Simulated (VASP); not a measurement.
# LaSbIr (Pnma) in VASP: single point with PBEsol

Aim: the single point of LaSbIr with PBEsol.

Program: VASP 6.6.1. These are calculated values, not measurements. Logs are shortened: lines on timing, memory, paths and dates and some standing lists are left out, and cuts for length are marked.

## 1. The cell of the first run

Symmetry: Pnma, No. 62, orthorhombic system. Conventional cell: a = 7.612 Å, b = 4.662 Å, c = 8.051 Å, α = 90.00°, β = 90.00°, γ = 90.00°. La (site symmetry m) has 6 Ir at 3.13 to 3.62 Å and 6 Sb at 3.28 to 3.46 Å and 4 La at 3.89 to 3.92 Å within 4.1 Å. Sb (site symmetry m) has 4 Ir at 2.74 to 2.85 Å and 6 La at 3.28 to 3.46 Å within 3.6 Å. Within 3.7 Å of Ir (site symmetry m) lie 4 Sb at 2.74 to 2.85 Å and 6 La at 3.13 to 3.62 Å.

## 2. Single point, PBEsol

INCAR reads:

```
SYSTEM = LaSbIr
  PREC = Accurate
  ENCUT = 500
  EDIFF = 1E-6
  ISMEAR = -1
  SIGMA = 0.05
  LREAL = .FALSE.
  LASPH = .TRUE.
  NELM = 200
  ALGO = Normal
  ISIF = 2
  LWAVE = .FALSE.
  LCHARG = .FALSE.
  GGA = PS
  NBANDS = 62
  GGA_COMPAT = .FALSE.
  LMAXMIX = 6
```

KPOINTS reads:

```
regular mesh
0
G
  5 7 4
  0 0 0
```

POSCAR reads:

```
LaSbIr
1.0
    7.6122099385      0.0000000000      0.0000000000
    0.0000000000      4.6615202845      0.0000000000
    0.0000000000      0.0000000000      8.0512259151
La Sb Ir
4 4 4
Direct
    0.5197528729      0.2500000000      0.8075113521
    0.4802471271      0.7500000000      0.1924886479
    0.9802471271      0.7500000000      0.3075113521
    0.0197528729      0.2500000000      0.6924886479
    0.6734957055      0.2500000000      0.4144126122
    0.3265042945      0.7500000000      0.5855873878
    0.8265042945      0.7500000000      0.9144126122
    0.1734957055      0.2500000000      0.0855873878
    0.7996255973      0.2500000000      0.0916328719
    0.2003744027      0.7500000000      0.9083671281
    0.7003744027      0.7500000000      0.5916328719
    0.2996255973      0.2500000000      0.4083671281
```

Potentials or basis: VASP PAW PBE potentials, release 64 (La, Sb, Ir).

On the command line:

```bash
> cat potpaw_PBE.64/La/POTCAR potpaw_PBE.64/Sb/POTCAR potpaw_PBE.64/Ir/POTCAR > POTCAR
> mpirun -np 1 vasp_std > vasp.out
```

OUTCAR:

```text
SYSTEM = LaSbIr
   PREC = Accurate
   ENCUT = 500
   EDIFF = 1E-6
   ISMEAR = -1
   LREAL = .FALSE.
   LASPH = .TRUE.
   NELM = 200
   ISIF = 2
   GGA = PS

 ion  position               nearest neighbor table
   1  0.520  0.250  0.808-   9 3.13  11 3.22  11 3.22   6 3.28   6 3.28   5 3.37   7 3.41   7 3.41
                             8 3.46  10 3.46  10 3.46
   2  0.480  0.750  0.192-  10 3.13  12 3.22  12 3.22   5 3.28   5 3.28   6 3.37   8 3.41   8 3.41
                             7 3.46   9 3.46   9 3.46
   3  0.980  0.750  0.308-  11 3.13   9 3.22   9 3.22   8 3.28   8 3.28   7 3.37   5 3.41   5 3.41
                             6 3.46  12 3.46  12 3.46
   4  0.020  0.250  0.692-  12 3.13  10 3.22  10 3.22   7 3.28   7 3.28   8 3.37   6 3.41   6 3.41
                             5 3.46  11 3.46  11 3.46
   5  0.673  0.250  0.414-  11 2.74  11 2.74   9 2.77  12 2.85   2 3.28   2 3.28   1 3.37   3 3.41
                             3 3.41   4 3.46   6 3.78   6 3.78
   6  0.327  0.750  0.586-  12 2.74  12 2.74  10 2.77  11 2.85   1 3.28   1 3.28   2 3.37   4 3.41
                             4 3.41   3 3.46   5 3.78   5 3.78
   7  0.827  0.750  0.914-   9 2.74   9 2.74  11 2.77  10 2.85   4 3.28   4 3.28   3 3.37   1 3.41
                             1 3.41   2 3.46   8 3.78   8 3.78
   8  0.173  0.250  0.086-  10 2.74  10 2.74  12 2.77   9 2.85   3 3.28   3 3.28   4 3.37   2 3.41
                             2 3.41   1 3.46   7 3.78   7 3.78
   9  0.800  0.250  0.092-   7 2.74   7 2.74   5 2.77   8 2.85   1 3.13   3 3.22   3 3.22   2 3.46
                             2 3.46
  10  0.200  0.750  0.908-   8 2.74   8 2.74   6 2.77   7 2.85   2 3.13   4 3.22   4 3.22   1 3.46
                             1 3.46
  11  0.700  0.750  0.592-   5 2.74   5 2.74   7 2.77   6 2.85   3 3.13   1 3.22   1 3.22   4 3.46
                             4 3.46
  12  0.300  0.250  0.408-   6 2.74   6 2.74   8 2.77   5 2.85   4 3.13   2 3.22   2 3.22   3 3.46
                             3 3.46

  LATTYP: Found a simple orthorhombic cell.
 ALAT       =     4.6615202845
 B/A-ratio  =     1.6329886977
 C/A-ratio  =     1.7271674097

  Lattice vectors:

 A1 = (   0.0000000000,  -4.6615202845,   0.0000000000)
 A2 = (   7.6122099385,   0.0000000000,   0.0000000000)
 A3 = (   0.0000000000,   0.0000000000,   8.0512259151)

Analysis of symmetry for initial positions (statically):
=====================================================================
 Subroutine PRICEL returns:
 Original cell was already a primitive cell.

 Routine SETGRP: Setting up the symmetry group for a
 simple orthorhombic supercell.

 Subroutine GETGRP returns: Found  8 space group operations
 (whereof  2 operations were pure point group operations)
 out of a pool of  8 trial point group operations.

[... 152 lines left out ...]
   EFERMI_NEDOS =   21; number of points for ismear=-14 and -15
   IALGO  =     38    algorithm
   IMIX   =      4    mixing-type and parameters
     AMIX     =   0.40;   BMIX     =  1.00
     AMIX_MAG =   1.60;   BMIX_MAG =  1.00
  volume/ion in A,a.u.               =      23.81       160.66
  Fermi-wavevector in a.u.,A,eV,Ry     =   1.153740  2.180253 18.110941  1.331117
  Thomas-Fermi vector in A             =   2.290382
   LORBIT       =      0    0 simple, 1 ext, 2 COOP (PROOUT), +10 PAW based schemes
   GGA     = PS    functional components
   LHFCALC =     F    Hartree Fock is set to
   AEXX    =    0.0000 exact exchange contribution
   IVDW    =     0    specifies the selected vdW correction
   LEPSILON=     F    determine dielectric tensor
   LRPA    =     F    only Hartree local field effects (RPA)
 non-spin polarized calculation
  energy-cutoff  :      500.00
  volume of cell :      285.69
 maximum number of plane-waves:      7294
 NGX is ok and might be reduce to    56
   NGX = 27   NGY = 17   NGZ = 29

 number of electron     100.0000004 magnetization

 Free energy of the ion-electron system (eV)
  ---------------------------------------------------
  ext. energy  EPLUGINS =         0.00000000
  ---------------------------------------------------
  free energy    TOTEN  =       -89.36767293 eV

  energy without entropy =      -89.29874356  energy(sigma->0) =      -89.33320824

 E-fermi :   8.9815     XC(G=0): -11.1544

 val. band max:        8.9655344681   @ k =   0.4000   0.4286   0.2500
 cond. band min:       8.9872311568   @ k =   0.0000   0.2857   0.5000
 fundamental gap:      0.0216966887
 Fermi energy:         8.9814889481

 k-point     1 :       0.0000    0.0000    0.0000
  band No.  band energies     occupation
      1     -23.3654      2.00000
      2     -23.3191      2.00000
      3     -23.3174      2.00000
      4     -23.2758      2.00000
      5      -7.5971      2.00000
      6      -7.5021      2.00000
[... 1549 lines left out ...]
     61      11.2556      0.00000
     62      11.3001      0.00000

 [... further k-points ...]

------------------------ aborting loop because EDIFF is reached ----------------------------------------

  FORCE on cell =-STRESS in cart. coord.  units (eV):
  Direction    XX          YY          ZZ          XY          YZ          ZX
  --------------------------------------------------------------------------------------
  -------------------------------------------------------------------------------------
  Total       -9.5276739     -9.5289659     -9.9550144     -0.0000000      0.0000000      0.0000000
  in kB      -53.4314696    -53.4387152    -55.8280075     -0.0000000      0.0000000      0.0000000
  external PRESSURE =     -54.2327308 kB  Pullay stress =       0.0000000 kB

 VOLUME and BASIS-vectors are now :
 -----------------------------------------------------------------------------
  energy-cutoff  :      500.00
  volume of cell :      285.69
      direct lattice vectors                 reciprocal lattice vectors
     7.612209939  0.000000000  0.000000000     0.131367896  0.000000000  0.000000000
     0.000000000  4.661520284  0.000000000     0.000000000  0.214522289  0.000000000
     0.000000000  0.000000000  8.051225915     0.000000000  0.000000000  0.124204688

 POSITION                                       TOTAL-FORCE (eV/Angst)
 -----------------------------------------------------------------------------------
      3.95647      1.16538      6.50146         0.003722     -0.000000     -0.003785
      3.65574      3.49614      1.54977        -0.003722      0.000000      0.003785
      7.46185      3.49614      2.47584        -0.003722     -0.000000     -0.003785
      0.15036      1.16538      5.57538         0.003722     -0.000000      0.003785
      5.12679      1.16538      3.33653        -0.000137      0.000000      0.001364
      2.48542      3.49614      4.71470         0.000137     -0.000000     -0.001364
      6.29152      3.49614      7.36214         0.000137     -0.000000      0.001364
      1.32069      1.16538      0.68908        -0.000137      0.000000     -0.001364
      6.08692      1.16538      0.73776        -0.002769     -0.000000      0.003704
      1.52529      3.49614      7.31347         0.002769     -0.000000     -0.003704
      5.33140      3.49614      4.76337         0.002769      0.000000      0.003704
      2.28081      1.16538      3.28786        -0.002769     -0.000000     -0.003704
 -----------------------------------------------------------------------------------
    total drift:                               -0.000000     -0.000000     -0.000000

  FREE ENERGIE OF THE ION-ELECTRON SYSTEM (eV)
  ---------------------------------------------------
  free  energy   TOTEN  =       -89.3676729268 eV

  energy  without entropy=      -89.2987435621  energy(sigma->0) =      -89.33320824
```

OSZICAR:

```text
N       E                     dE             d eps       ncg     rms          rms(c)
DAV:   1     0.104145742603E+04    0.10415E+04   -0.34611E+04  4464   0.204E+03
DAV:   2     0.218911701053E+03   -0.82255E+03   -0.78074E+03  5472   0.409E+02
DAV:   3    -0.211778291802E+02   -0.24009E+03   -0.23232E+03  6568   0.232E+02
DAV:   4    -0.794159439731E+02   -0.58238E+02   -0.55503E+02  7906   0.978E+01
DAV:   5    -0.906175389581E+02   -0.11202E+02   -0.10699E+02  8832   0.500E+01    0.192E+01
DAV:   6    -0.914868655575E+02   -0.86933E+00   -0.73574E+01  8592   0.412E+01    0.840E+00
DAV:   7    -0.893910874687E+02    0.20958E+01   -0.19783E+01  8568   0.246E+01    0.652E+00
DAV:   8    -0.895707914830E+02   -0.17970E+00   -0.39976E+00  8120   0.963E+00    0.325E+00
DAV:   9    -0.893614969413E+02    0.20929E+00   -0.12176E+00  8648   0.651E+00    0.688E-01
DAV:  10    -0.893677576176E+02   -0.62607E-02   -0.12145E-01  8568   0.201E+00    0.347E-01
DAV:  11    -0.893678874783E+02   -0.12986E-03   -0.86445E-03  8608   0.637E-01    0.221E-01
DAV:  12    -0.893676502962E+02    0.23718E-03   -0.79636E-03  8680   0.468E-01    0.950E-02
DAV:  13    -0.893676005639E+02    0.49732E-04   -0.18171E-03  8648   0.283E-01    0.293E-02
DAV:  14    -0.893676375121E+02   -0.36948E-04   -0.26234E-04  8912   0.893E-02    0.219E-02
DAV:  15    -0.893676643990E+02   -0.26887E-04   -0.20112E-04  8256   0.580E-02    0.922E-03
DAV:  16    -0.893676691047E+02   -0.47057E-05   -0.56779E-05  8064   0.402E-02    0.545E-03
DAV:  17    -0.893676720508E+02   -0.29460E-05   -0.25126E-05  7856   0.248E-02    0.383E-03
DAV:  18    -0.893676729268E+02   -0.87608E-06   -0.67723E-06  4688   0.158E-02
   1 F= -.89367673E+02 E0= -.89333208E+02  d E =-.689294E-01
```

Run time: 37 min. Hardware: 1 thread of Intel Xeon 8259CL, shared host; peak memory 0.7 GiB.

Results:

* Free energy: -89.3677 eV
* Pressure: -5.4 GPa
* Largest force: 0.005 eV/Å
* Band gap on the k mesh: zero (bands 50 and 51 overlap by 0.75 eV)

Forces on the atoms (eV/Å):
```
La   0.004  0.000 -0.004
La  -0.004  0.000  0.004
La  -0.004  0.000 -0.004
La   0.004  0.000  0.004
Sb   0.000  0.000  0.001
Sb   0.000  0.000 -0.001
Sb   0.000  0.000  0.001
Sb   0.000  0.000 -0.001
Ir  -0.003  0.000  0.004
Ir   0.003  0.000 -0.004
Ir   0.003  0.000  0.004
Ir  -0.003  0.000 -0.004
```

Stress tensor (GPa, compression positive):
```
-5.34  0.00  0.00
 0.00 -5.34  0.00
 0.00  0.00 -5.58
```

Caveat: the cell stands under tension; the PAW data sets were made with another functional, which shifts forces and pressure a little; spin-orbit coupling is left out, which moves the levels of the heavy elements.

The gap in the log of VASP goes by the Fermi energy; the results here count the filled bands.